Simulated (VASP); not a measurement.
# Si (P6/mmm) in VASP: notebook

One crystal, Si, is run at these levels: PBE; tasks: single point.

All numbers are computed with VASP 6.6.1; they aren't measurements. Logs are shortened: lines on timing, memory, paths and dates and some standing lists are left out, and cuts for length are marked.

### Step 1. The cell of the first run

It takes space group P6/mmm (No. 191, hexagonal). The conventional cell has a = 2.490 Å, b = 2.490 Å, c = 2.466 Å, α = 90.00°, β = 90.00°, γ = 120.00°. Si (site symmetry 6/mmm) is surrounded by 8 Si at 2.47 to 2.49 Å.

This isn't the form of Si at room conditions, which is diamond.

### Step 2. Single point, PBE (strain -0.050 along x and y, +0.000 along z, atoms carried along)

INCAR reads:

```
SYSTEM = Si
PREC = Accurate
ENCUT = 520
EDIFF = 1E-7
ISMEAR = 0
SIGMA = 0.15
LREAL = .FALSE.
LASPH = .TRUE.
NELM = 60
ALGO = Normal
ISIF = 2
LWAVE = .FALSE.
LCHARG = .FALSE.
GGA = PE
NBANDS = 8
```

KPOINTS reads:

```
regular mesh
0
G
  24 24 20
  0 0 0
```

POSCAR reads:

```
Si
1.0
    2.4895156742      0.0000000000      0.0000000000
   -1.2447578371      2.1559838169      0.0000000000
    0.0000000000      0.0000000000      2.4663543900
Si
1
Direct
    0.0000000000      0.0000000000      0.0000000000
```

Potentials or basis: VASP PAW PBE potentials, release 64 (Si).

The run is started by

```bash
> cat potpaw_PBE.64/Si/POTCAR > POTCAR
> mpirun -np 1 vasp_std > vasp.out
```

OUTCAR:

```text
SYSTEM = Si
   PREC = Accurate
   ENCUT = 520
   EDIFF = 1E-7
   ISMEAR = 0
   LREAL = .FALSE.
   LASPH = .TRUE.
   NELM = 60
   ISIF = 2
   GGA = PE

 ion  position               nearest neighbor table
   1  0.000  0.000  0.000-

  LATTYP: Found a hexagonal cell.
 ALAT       =     2.4895156742
 C/A-ratio  =     0.9906964698

  Lattice vectors:

 A1 = (   2.4895156742,   0.0000000000,   0.0000000000)
 A2 = (  -1.2447578371,   2.1559838169,   0.0000000000)
 A3 = (   0.0000000000,   0.0000000000,   2.4663543900)

Analysis of symmetry for initial positions (statically):
=====================================================================
 Subroutine PRICEL returns:
 Original cell was already a primitive cell.

 Routine SETGRP: Setting up the symmetry group for a
 hexagonal supercell.

 Subroutine GETGRP returns: Found 24 space group operations
 (whereof 24 operations were pure point group operations)
 out of a pool of 24 trial point group operations.

The static configuration has the point symmetry D_6h.

Analysis of symmetry for dynamics (positions and initial velocities):
=====================================================================
 Subroutine PRICEL returns:
 Original cell was already a primitive cell.

 Routine SETGRP: Setting up the symmetry group for a
 hexagonal supercell.

 Subroutine GETGRP returns: Found 24 space group operations
 (whereof 24 operations were pure point group operations)
 out of a pool of 24 trial point group operations.

The dynamic configuration has the point symmetry D_6h.

 Subroutine INISYM returns: Found 24 space group operations
 (whereof 24 operations are pure point group operations),
 and found     1 'primitive' translations

----------------------------------------------------------------------------------------

                                     Primitive cell

  volume of cell :      13.2378

  direct lattice vectors                    reciprocal lattice vectors
     2.489515674  0.000000000  0.000000000     0.401684557  0.231912687  0.000000000
    -1.244757837  2.155983817  0.000000000     0.000000000  0.463825374  0.000000000
     0.000000000  0.000000000  2.466354390     0.000000000  0.000000000  0.405456736

  length of vectors
     2.489515674  2.489515674  2.466354390     0.463825374  0.463825374  0.405456736

  position of ions in fractional coordinates (direct lattice)
     0.000000000  0.000000000  0.000000000

  ion indices of the primitive-cell ions
   primitive index   ion index
                 1           1

----------------------------------------------------------------------------------------

 KPOINTS: regular mesh

Automatic generation of k-mesh.
 Grid dimensions read from file:
 generate k-points for:   24   24   20

 Generating k-lattice:

  Cartesian coordinates                     Fractional coordinates (reciprocal lattice)
     0.016736857  0.009663029  0.000000000     0.041666667  0.000000000  0.000000000
     0.000000000  0.019326057  0.000000000     0.000000000  0.041666667  0.000000000
     0.000000000  0.000000000  0.020272837     0.000000000  0.000000000  0.050000000

  Length of vectors
     0.019326057  0.019326057  0.020272837

  Shift w.r.t. Gamma in fractional coordinates (k-lattice)
     0.000000000  0.000000000  0.000000000

 Subroutine IBZKPT returns following result:
 ===========================================

 Found    671 irreducible k-points:

 Following reciprocal coordinates:
            Coordinates               Weight
  0.000000  0.000000  0.000000      1.000000
  0.041667  0.000000  0.000000      6.000000
  0.083333  0.000000  0.000000      6.000000
  0.125000  0.000000  0.000000      6.000000
  0.166667 -0.000000  0.000000      6.000000
  0.208333  0.000000  0.000000      6.000000
[... 16 lines left out ...]
  0.416667  0.041667  0.000000     12.000000
  0.458333  0.041667  0.000000     12.000000
 [... further k-points ...]
   k-points           NKPTS =    671   k-points in BZ     NKDIM =    671   number of bands    NBANDS=      8
   number of dos      NEDOS =    301   number of ions     NIONS =      1
   total plane-waves  NPLWV =   7200
   dimension x,y,z NGX =    20 NGY =   20 NGZ =   18
   dimension x,y,z NGXF=    40 NGYF=   40 NGZF=   36
   ions per type =               1
   NGX,Y,Z   is equivalent  to a cutoff of  13.36, 13.36, 12.13 a.u.
   NGXF,Y,Z  is equivalent  to a cutoff of  26.71, 26.71, 24.27 a.u.
 SYSTEM =  Si
   PREC   = accura    normal or accurate (medium, high low for compatibility)
   ISTART =      0    job   : 0-new  1-cont  2-samecut
   ICHARG =      2    charge: 1-file 2-atom 10-const
   ISPIN  =      1    spin polarized calculation?
   LNONCOLLINEAR =      F non collinear calculations
   LSORBIT =      F    spin-orbit coupling
   LASPH  =      T    aspherical Exc in radial PAW
   ENCUT  =  520.0 eV  38.22 Ry    6.18 a.u.   4.63  4.63  4.59*2*pi/ulx,y,z
   NELM   =     60;   NELMIN=  2; NELMDL= -5     # of ELM steps
   EDIFF  = 0.1E-06   stopping-criterion for ELM
   LREAL  =      F    real-space projection
   EDIFFG = 0.1E-05   stopping-criterion for IOM
   NSW    =      0    number of steps for IOM
   IBRION =     -1    ionic relax: 0-MD 1-quasi-New 2-CG
   NFREE  =      0    steps in history (QN), initial steepest desc. (CG)
   ISIF   =      2    stress and relaxation
   ISYM   =      2    0-nonsym 1-usesym 2-fastsym
   POTIM  = 0.5000    time-step for ionic-motion
   TEBEG  =    0.0;   TEEND  =   0.0 temperature during run
   PSTRESS=    0.0 pullay stress
   NELECT =       4.0000    total number of electrons
   NUPDOWN=      -1.0000    fix difference up-down
   EMIN   =  10.00;   EMAX   =-10.00  energy-range for DOS
   EFERMI =   0.00;   METHOD = LEGACY
   ISMEAR =     0;   SIGMA  =   0.15  broadening in eV -4-tet -1-fermi 0-gaus
   EFERMI_NEDOS =   21; number of points for ismear=-14 and -15
   IALGO  =     38    algorithm
   IMIX   =      4    mixing-type and parameters
     AMIX     =   0.40;   BMIX     =  1.00
     AMIX_MAG =   1.60;   BMIX_MAG =  1.00
  volume/ion in A,a.u.               =      13.24        89.33
  Fermi-wavevector in a.u.,A,eV,Ry     =   1.098558  2.075973 16.419906  1.206829
  Thomas-Fermi vector in A             =   2.234937
   LORBIT       =      0    0 simple, 1 ext, 2 COOP (PROOUT), +10 PAW based schemes
   GGA     = PE    functional components
   LHFCALC =     F    Hartree Fock is set to
   AEXX    =    0.0000 exact exchange contribution
   IVDW    =     0    specifies the selected vdW correction
   LEPSILON=     F    determine dielectric tensor
   LRPA    =     F    only Hartree local field effects (RPA)
 non-spin polarized calculation
 Gauss-broadening in eV      SIGMA  =   0.15
  energy-cutoff  :      520.00
  volume of cell :       13.24
 maximum number of plane-waves:       381
 NGX is ok and might be reduce to    20
   NGX =  9   NGY =  9   NGZ =  9

 number of electron       4.0000000 magnetization

 Free energy of the ion-electron system (eV)
  ---------------------------------------------------
  ext. energy  EPLUGINS =         0.00000000
  ---------------------------------------------------
  free energy    TOTEN  =        -5.00054695 eV

  energy without entropy =       -4.99660674  energy(sigma->0) =       -4.99857685

 E-fermi :  11.0615     XC(G=0): -11.4857

 val. band max:       11.0587436662   @ k =   0.2500   0.0833   0.0000
 cond. band min:      11.0636003740   @ k =   0.2917   0.2083   0.2000
 fundamental gap:      0.0048567078
 Fermi energy:        11.0614562080

 k-point     1 :       0.0000    0.0000    0.0000
  band No.  band energies     occupation
      1      -4.0478      2.00000
      2      18.0099      0.00000
      3      18.1517      0.00000
      4      23.7150      0.00000
      5      23.7150      0.00000
      6      24.3507      0.00000
      7      24.3507      0.00000
      8      30.0786      0.00000

 k-point     2 :       0.0417    0.0000    0.0000
  band No.  band energies     occupation
      1      -3.9936      2.00000
      2      17.9596      0.00000
      3      18.1975      0.00000
      4      22.6959      0.00000
      5      22.9343      0.00000
      6      24.7677      0.00000
      7      25.2235      0.00000
      8      30.7074      0.00000

 k-point     3 :       0.0833    0.0000    0.0000
  band No.  band energies     occupation
      1      -3.8310      2.00000
      2      17.7434      0.00000
      3      18.3351      0.00000
      4      21.2175      0.00000
      5      21.9952      0.00000
      6      24.8761      0.00000
      7      26.4379      0.00000
      8      32.1936      0.00000

 k-point     4 :       0.1250    0.0000    0.0000
  band No.  band energies     occupation
      1      -3.5603      2.00000
      2      17.1167      0.00000
      3      18.5643      0.00000
      4      19.9998      0.00000
      5      21.1339      0.00000
      6      24.7634      0.00000
      7      27.7566      0.00000
      8      33.5886      0.00000

 k-point     5 :       0.1667   -0.0000    0.0000
  band No.  band energies     occupation
      1      -3.1820      2.00000
      2      15.8721      0.00000
      3      18.8850      0.00000
      4      19.3579      0.00000
      5      20.3612      0.00000
      6      24.6431      0.00000
      7      29.1659      0.00000
      8      34.5185      0.00000
[... 177 lines left out ...]
 k-point    22 :       0.3750    0.0417    0.0000
  band No.  band energies     occupation
      1       0.8203      2.00000
      2       7.0317      2.00000
      3      16.3818      0.00000
      4      19.6128      0.00000
      5      22.2805      0.00000
      6      26.9085      0.00000
      7      27.8646      0.00000
      8      32.4821      0.00000

 k-point    23 :       0.4167    0.0417    0.0000
  band No.  band energies     occupation
      1       1.8720      2.00000
      2       5.6053      2.00000
      3      16.2116      0.00000
      4      19.5074      0.00000
      5      23.1429      0.00000
      6      26.6753      0.00000
      7      27.8215      0.00000
      8      31.2363      0.00000

 k-point    24 :       0.4583    0.0417    0.0000
  band No.  band energies     occupation
      1       3.0208      2.00000
      2       4.2686      2.00000
      3      16.1258      0.00000
      4      19.4521      0.00000
      5      23.9527      0.00000
      6      25.7006      0.00000
      7      28.8469      0.00000
      8      30.0337      0.00000

 [... further k-points ...]
[... 5 lines left out ...]
  --------------------------------------------------------------------------------------
  -------------------------------------------------------------------------------------
  Total        1.9802237      1.9802237      0.6521600      0.0000000     -0.0000000      0.0000000
  in kB      239.6674127    239.6674127     78.9312356      0.0000000     -0.0000000      0.0000000
  external PRESSURE =     186.0886870 kB  Pullay stress =       0.0000000 kB

 VOLUME and BASIS-vectors are now :
 -----------------------------------------------------------------------------
  energy-cutoff  :      520.00
  volume of cell :       13.24
      direct lattice vectors                 reciprocal lattice vectors
     2.489515674  0.000000000  0.000000000     0.401684557  0.231912687  0.000000000
    -1.244757837  2.155983817  0.000000000     0.000000000  0.463825374  0.000000000
     0.000000000  0.000000000  2.466354390     0.000000000  0.000000000  0.405456736

 POSITION                                       TOTAL-FORCE (eV/Angst)
 -----------------------------------------------------------------------------------
      0.00000      0.00000      0.00000         0.000000      0.000000      0.000000
 -----------------------------------------------------------------------------------
    total drift:                               -0.000000     -0.000000      0.000000

  FREE ENERGIE OF THE ION-ELECTRON SYSTEM (eV)
  ---------------------------------------------------
  free  energy   TOTEN  =        -5.0005469501 eV

  energy  without entropy=       -4.9966067436  energy(sigma->0) =       -4.99857685
```

Wall time 32 s (1 thread of Intel Xeon 6975P-C (Granite Rapids), shared host); peak memory 0.16 GiB.

Results:

```
Free energy            : -5.0005 eV
Pressure               : 18.6 GPa
Band gap on the k mesh : none (metal or under the smearing width)
```

Stress tensor (GPa, compression positive):
```
23.97  0.00  0.00
 0.00 23.97  0.00
 0.00  0.00  7.89
```

Caveat: so large a pressure means that the cell lies far from this level's equilibrium, or that cutoff or potentials fall short.

(Part 1 of 2 ends here.)
